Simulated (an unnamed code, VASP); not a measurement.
# Cross-check of TaS2 between VASP and the unnamed code, part 2 of 2

Wanted: the spread between two codes on one cell, functional and k mesh. The cell is taken from a series of runs on this material, whose earlier steps may have relaxed, scaled, displaced or heated it; both programs get it as it stands.

VASP 6.6.1 and the unnamed code.

So far: Starting point; VASP: relaxation of cell and atoms, PBEsol, pair 1; the unnamed code: relaxation of cell and atoms, PBEsol, pair 1; Differences.

### 5. VASP: relaxation of cell and atoms, PBEsol, pair 2

Level of this step: PBEsol; plane waves and PAW (Ta_pv, S) (VASP).

The relaxed volume is the usual yardstick between codes: in a stiff, nearly cubic crystal its relative difference is about their pressure difference at one cell divided by the bulk modulus.

INCAR

```
SYSTEM = TaS2
PREC = Accurate
ENCUT = 500
EDIFF = 1E-07
NELM = 120
ISMEAR = 0
SIGMA = 0.1
LREAL = .FALSE.
ALGO = Normal
GGA = PS
NBANDS = 17
LASPH = .TRUE.
LORBIT = 11
LWAVE = .FALSE.
LCHARG = .FALSE.
ISIF = 3
IBRION = 2
NSW = 80
EDIFFG = -0.005
GGA_COMPAT = .FALSE.
NELMIN = 4
KPAR = 2
```

POSCAR

```
TaS2
1.0
    1.6600000000      0.9584010000      6.0966670000
   -1.6600000000      0.9584010000      6.0966670000
    0.0000000000     -1.9168030000      6.0966670000
Ta S
1 2
Direct
    0.0000000000      0.0000000000      0.0000000000
    0.2500000298      0.2500000298      0.2499998994
    0.7500000894      0.7500000894      0.7499996981
```

KPOINTS

```
Automatic mesh
0
Gamma
12 12 12
0 0 0
```

PAW data sets: Ta_pv and S (PBE family, release 64).

Launch:

```console
$ mpirun -np 2 vasp_std
```

Numbers of over 12 decimals in the logs are rounded to 6 here.

The log of the run:

```text
[banner, memory and clock lines left out]
running    2 mpi-ranks, on    1 nodes
[...]
[... a notice as in an earlier step ...]

 LDA part: xc-table for (Slater+PW92), standard interpolation
 POSCAR, INCAR and KPOINTS ok, starting setup
[...]
entering main loop
       N       E                     dE             d eps       ncg     rms          rms(c)
DAV:   1     0.145753422099E+03    0.14575E+03   -0.11399E+04  6434   0.118E+03
DAV:   2    -0.197377839142E+02   -0.16549E+03   -0.16275E+03  8336   0.294E+02
DAV:   3    -0.259409590021E+02   -0.62032E+01   -0.61688E+01  8552   0.551E+01
DAV:   4    -0.260107887514E+02   -0.69830E-01   -0.69740E-01  8763   0.633E+00
[...]
DAV:  13    -0.245611907586E+02    0.65474E-07   -0.17231E-05  8423   0.277E-02    0.447E-03
DAV:  14    -0.245611912286E+02   -0.47002E-06   -0.16132E-06  7374   0.857E-03    0.344E-03
DAV:  15    -0.245611912446E+02   -0.15978E-07   -0.17409E-07  7659   0.305E-03
   1 F= -.24561191E+02 E0= -.24557828E+02  d E =-.245612E+02
[... from here on, the cycles between the ionic steps are left out ...]
   2 F= -.24552518E+02 E0= -.24549014E+02  d E =0.867305E-02
   3 F= -.24564808E+02 E0= -.24561405E+02  d E =-.361643E-02
   4 F= -.24564807E+02 E0= -.24561406E+02  d E =-.361599E-02
   5 F= -.24565127E+02 E0= -.24561723E+02  d E =-.320233E-03
   6 F= -.24565156E+02 E0= -.24561750E+02  d E =-.348352E-03
[...]
reached required accuracy - stopping structural energy minimisation
```

Parts of OUTCAR (step 5):

```text
  Total        0.0065462      0.0065462      0.0119594      0.0000000     -0.0000000      0.0000000
  in kB        0.1790704      0.1790704      0.3271451      0.0000000     -0.0000000      0.0000000
  external PRESSURE =       0.2284286 kB  Pullay stress =       0.0000000 kB

 POSITION                                       TOTAL-FORCE (eV/Angst)
 -----------------------------------------------------------------------------------
      0.00000     -0.00000      0.00000        -0.000000      0.000000     -0.000000
      0.00000     -0.00000      4.59572        -0.000000      0.000000     -0.000695
      0.00000     -0.00000     13.81001         0.000000     -0.000000      0.000695
 -----------------------------------------------------------------------------------
    total drift:                                0.000000     -0.000509      0.000490

  FREE ENERGIE OF THE ION-ELECTRON SYSTEM (eV)
  ---------------------------------------------------
  free  energy   TOTEN  =       -24.5651555845 eV

  energy  without entropy=      -24.5583440534  energy(sigma->0) =      -24.56174982

[... 1 part as in an earlier step ...]

[... 3 further parts left out ...]
[key lines of the parts left out:]
E-fermi :   5.2310
```

### 6. The unnamed code: relaxation of cell and atoms, PBEsol, pair 2

The same cell, functional, mesh and smearing now go to the unnamed code, which takes its cutoff from its data sets.

The cell is taken from a series of runs on this material, whose earlier steps may have relaxed, scaled, displaced or heated it; both programs get it as it stands.

input.yaml

```yaml
crystal:
  lattice:
    - [1.66, 0.9584014469, 6.0966666667]
    - [-1.66, 0.9584014469, 6.0966666667]
    - [0.0, -1.9168028937, 6.0966666667]
  atoms:
    - { symbol: Ta, position: [0.0, 0.0, 0.0] }
    - { symbol: S, position: [0.25, 0.25, 0.25] }
    - { symbol: S, position: [0.75, 0.75, 0.75] }
kpoints:
  mp_grid: { grid: [12, 12, 12] }
hamiltonian:
  xc: pbesol
scf:
  occupations: { method: gaussian, width: 0.1 }
output:
  forces: true
  stress: true
  eigenvalues: true
  write_density: true
  write_potential: true
  elf: true
  volumetric_format: npy
relax:
  adjacent_minimum: "off"
  f_tol: 0.005
  max_steps: 80
  cell: { stress_tol: 0.05 }
```

Launch:

```console
$ dft run input.yaml --threads 4 --pin off --max-ram 10240MiB --backend cpu --events-out ev --progress --plain --runs-dir out
```

The log of the run:

```text
[...]
Crystal: 3 atoms, lattice volume = 58.197 Å³
Basis set: ecut = 420 eV, 1161 PW (Γ), FFT grids on a1−a2, a2, −a2+a3, exchange–correlation on 48×90×48 points (8 copies of the dense FFT grid, shifted against one another)
Bands: 17, of which v1, the nominal top of the filled ones, is band 13 counted from 1 (12 counted from 0)
Symmetry: 12 space group operations
[...]
--- Relaxed structure (4 steps of the walk, 4 accepted, 1 SCFs on fresh bases) ---
[...]
cell:  # Å, volume = 58.6461 Å³
    - [1.660228, 0.958533, 6.142044]
    - [-1.660228, 0.958533, 6.142044]
    - [1.7102517762123406e-18, -1.917066, 6.142044]
  atoms:
    - { symbol: Ta, position: [0, 0, 0] }
    - { symbol: S, position: [0.249856, 0.249856, 0.249856] }
    - { symbol: S, position: [0.750144, 0.750144, 0.750144] }
[key lines of the parts left out:]
SCF converged after 5 iterations
Free energy (F): -11579.563774 eV
Fermi energy:    10.090489 eV
P = ⅓ Tr σ = 0.0183 GPa (0.183 kbar)
```

The job ended after 13 s (4 threads of Arm Neoverse V2, shared host; peak memory 0.49 GiB).

### 7. Differences

What differs besides the data sets and the points named for the pairs above, as far as they apply: the data sets hold 25 valence electrons in the unnamed code (on its default PAW (the set named soft_2) files) and 23 in VASP. Total energies have different zeros and are not compared.

The two programs side by side:

| quantity | unnamed code | VASP | difference |
| --- | --- | --- | --- |
| volume (Å³) | 58.65 | 58.57 | +0.13 % |
| edge a after relaxation, in the typed setting (Å) | 6.434 | 6.428 | +0.10 % |

### 8. The unnamed code: zone-centre phonons, PBEsol

Second derivatives magnify differences that forces hide, and they need a tight electronic threshold.

The cell is taken from a series of runs on this material, whose earlier steps may have relaxed, scaled, displaced or heated it; both programs get it as it stands.

input.yaml

```yaml
crystal:
  lattice:
    - [1.6604594015, 0.9586666824, 6.1395837912]
    - [-1.6604594015, 0.9586666824, 6.1395837912]
    - [0.0, -1.9173333648, 6.1395837912]
  atoms:
    - { symbol: Ta, position: [0.0, 0.0, 0.0] }
    - { symbol: S, position: [0.2497989852, 0.2497989852, 0.2497989852] }
    - { symbol: S, position: [0.7502010148, 0.7502010148, 0.7502010148] }
kpoints:
  mp_grid: { grid: [6, 6, 6] }
hamiltonian:
  xc: pbesol
scf:
  occupations: { method: methfessel_paxton, width: 0.2 }
output:
  eigenvalues: true
phonons:
  method: dfpt
  qmesh: [2, 2, 2]
  temperatures: { t_max: 1000, t_step: 50 }
  qpath:
    path:
      - [[0.0, 0.0, 0.0], [0.5, 0.5, 0.5], [0.81707911, 0.18292089, 0.5]]
      - [[0.5, -0.18292089, 0.18292089], [0.5, 0.0, 0.0], [0.0, 0.0, 0.0], [0.34146044, -0.34146044, 0.0]]
      - [[0.65853956, 0.0, 0.34146044], [0.5, 0.0, 0.5], [0.0, 0.0, 0.0]]
    npoints: 10
```

The log of the run:

```text
[...]
Crystal: 3 atoms, lattice volume = 58.639 Å³
Basis set: ecut = 420 eV, 1179 PW (Γ), exchange–correlation on 90×90×90 points (8 copies of the dense FFT grid, shifted against one another)
Bands: 17, of which v1, the nominal top of the filled ones, is band 13 counted from 1 (12 counted from 0)
Symmetry: 12 space group operations
k-points: 32 of 216
[...]
largest difference from the sums on the solved wave vectors: F 3.81e-2 eV, S 7.03e-5 and C_V 3.23e-5 eV/K
  zero-point energy: 0.127169 eV/cell   skipped modes (ω ≤ 0): 3   left out of the sums: 3.13e-5 of the cell's modes: C_V's classical limit lies that fraction below 3 k_B per atom; for a crystal, a wire or a layer, F and S can be off by more, and a phonons.interpolated_qmesh denser along its periods is the remedy for the sampling
[key lines of the parts left out:]
SCF converged after 9 iterations
Free energy (F): -11579.513479 eV
Fermi energy:    10.152220 eV
```

Elapsed: 51 s, on 4 threads of Arm Neoverse V2, shared host; peak memory 0.76 GiB.

### 9. VASP: zone-centre phonons, PBEsol

The same cell, functional, mesh and smearing now go to VASP, with its own data sets.

INCAR

```
SYSTEM = TaS2
PREC = Accurate
ENCUT = 500
EDIFF = 1E-08
NELM = 120
ISMEAR = 1
SIGMA = 0.2
LREAL = .FALSE.
ALGO = Normal
GGA = PS
NBANDS = 17
LASPH = .TRUE.
LORBIT = 11
LWAVE = .FALSE.
LCHARG = .FALSE.
ISIF = 2
IBRION = 8
GGA_COMPAT = .FALSE.
KPAR = 2
```

POSCAR

```
TaS2
1.0
    1.6604594015      0.9586666824      6.1395837912
   -1.6604594015      0.9586666824      6.1395837912
    0.0000000000     -1.9173333648      6.1395837912
Ta S
1 2
Direct
    0.0000000000      0.0000000000      0.0000000000
    0.2497989852      0.2497989852      0.2497989852
    0.7502010148      0.7502010148      0.7502010148
```

KPOINTS

```
Automatic mesh
0
Gamma
6 6 6
0 0 0
```

Launch:

```console
$ mpirun -np 2 vasp_std
```

The log of the run:

```text
[... set-up lines as in an earlier step ...]
 entering main loop
       N       E                     dE             d eps       ncg     rms          rms(c)
DAV:   1     0.144726950737E+03    0.14473E+03   -0.11321E+04  1088   0.118E+03
DAV:   2    -0.196849018298E+02   -0.16441E+03   -0.16134E+03  1420   0.293E+02
DAV:   3    -0.259107038509E+02   -0.62258E+01   -0.61699E+01  1469   0.553E+01
DAV:   4    -0.259804481749E+02   -0.69744E-01   -0.69678E-01  1462   0.633E+00
[...]
DAV:  14    -0.245149589931E+02   -0.45640E-06   -0.18207E-06  1241   0.897E-03    0.387E-03
DAV:  15    -0.245149590260E+02   -0.32838E-07   -0.22895E-07  1401   0.347E-03    0.173E-03
DAV:  16    -0.245149590350E+02   -0.90042E-08   -0.21485E-08  1249   0.942E-04
   1 F= -.24514959E+02 E0= -.24513580E+02  d E =-.413751E-02
 Linear response reoptimize wavefunctions to high precision
DAV:   1    -0.245149590320E+02    0.29204E-08   -0.33075E-09  1277   0.358E-04
DAV:   2    -0.245149590320E+02    0.54570E-11   -0.65385E-11   614   0.568E-05
 Linear response DOF=           4
 Linear response progress:
[...]
RMM:  12    -0.987520831527E-01    0.25515E-07   -0.69209E-08  7923   0.572E-05    0.973E-07
RMM:  13    -0.987520856306E-01   -0.24779E-08   -0.10351E-07  6849   0.542E-05    0.713E-07
RMM:  14    -0.987520849321E-01    0.69850E-09   -0.80634E-08  5816   0.537E-05    0.157E-07
 first order change of Fermi-energy   0.15539E-03
 force on displaced ion       2 direction 1 :  -4.929   0.004  -0.002
 Linear response progress:
  Degree of freedom:   4/  4
       N       E                     dE             d eps       ncg     rms          rms(c)
RMM:   1    -0.131605218673E+00   -0.13161E+00    0.33448E-02  2581   0.207E+00
RMM:   2    -0.129898553287E+00    0.17067E-02   -0.33086E-03  1921   0.375E-01    0.275E-01
RMM:   3    -0.130057586041E+00   -0.15903E-03   -0.61286E-04  1895   0.132E-01    0.168E-01
RMM:   4    -0.130134876164E+00   -0.77290E-04   -0.96624E-05  1882   0.536E-02    0.847E-02
[...]
RMM:  11    -0.130249768571E+00   -0.14537E-06   -0.55548E-08  2188   0.853E-05    0.190E-05
RMM:  12    -0.130249805435E+00   -0.36864E-07    0.36497E-08  2092   0.587E-05    0.870E-06
RMM:  13    -0.130249804159E+00    0.12756E-08   -0.25195E-08  2121   0.497E-05    0.142E-06
 first order change of Fermi-energy   0.36775E+00
 force on displaced ion       2 direction 3 :   0.000   0.000 -13.838
 Linear response finished
```

Parts of OUTCAR (step 9):

```text
  Total        0.2218314      0.2218314     -0.1272982     -0.0000000      0.0000000      0.0000000
  in kB        6.0610455      6.0610455     -3.4781386     -0.0000000      0.0000000      0.0000000
  external PRESSURE =       2.8813175 kB  Pullay stress =       0.0000000 kB

 POSITION                                       TOTAL-FORCE (eV/Angst)
 -----------------------------------------------------------------------------------
      0.00000      0.00000      0.00000         0.000000     -0.000000     -0.000000
      0.00000      0.00000      4.60099         0.000000      0.000000      0.007213
      0.00000      0.00000     13.81777         0.000000     -0.000000     -0.007213
 -----------------------------------------------------------------------------------
    total drift:                               -0.000000      0.000000      0.000000

[... 2 further parts left out ...]
```

The k-mesh is coarse for a metal.

### 10. Comparison

What differs besides the data sets and the points named for the pairs above, as far as they apply: VASP's run holds the zone centre alone; the data sets hold 25 valence electrons in the unnamed code (on its default PAW (the set named soft_2) files) and 23 in VASP. Total energies have different zeros and are not compared.

The two programs side by side:

| quantity | unnamed code | VASP | difference |
| --- | --- | --- | --- |
| optical mode 1 to 2 (cm⁻¹) | 175.3 | 175.1 | +0.11 % |
| optical mode 3 to 4 (cm⁻¹) | 246.0 | 247.0 | -0.38 % |
| optical mode 5 (cm⁻¹) | 354.3 | 355.6 | -0.38 % |
| optical mode 6 (cm⁻¹) | 381.6 | 382.9 | -0.35 % |

Modes are paired by rising frequency, not by their patterns, so a pair may set unlike modes beside each other; they are those without the splitting of longitudinal modes.

### 11. Results

```
difference in volume (relaxation of cell and atoms, PBEsol, pair 1)                                                  : -0.088 %
difference in volume (relaxation of cell and atoms, PBEsol, pair 2)                                                  : 0.13 %
r.m.s. difference of the optical zone-centre modes, each program's sorted by frequency (zone-centre phonons, PBEsol) : 0.95 cm⁻¹
```

What this shows: The difference in volume is 0.13 % (relaxation of cell and atoms, PBEsol, pair 2), within the 1.2 % picked in this series as the mark of a large difference, as far as the stopping tolerances let one tell. The data sets hold unlike numbers of valence electrons (25 in the unnamed code and 23 in VASP), so part of the differences may come from the potentials. Such differences can come from data sets, numerical settings and the points named under the comparisons, not from the functional's error against experiment.

[Lines on the potential files, build, host, timing and source positions are cut from VASP's logs without a mark.]

[Logs are printed without paths, hosts, clocks, repeated set-up lines and the standing remarks that a program may print on its own settings, such as how far it seeks lower states.]

[Hosts, paths, dates, database ids (printed as entryN), source tags and the programs' standing remarks are cut or masked in the printed files.]

[VASP runs that did not converge can be left out without a line of their own.]
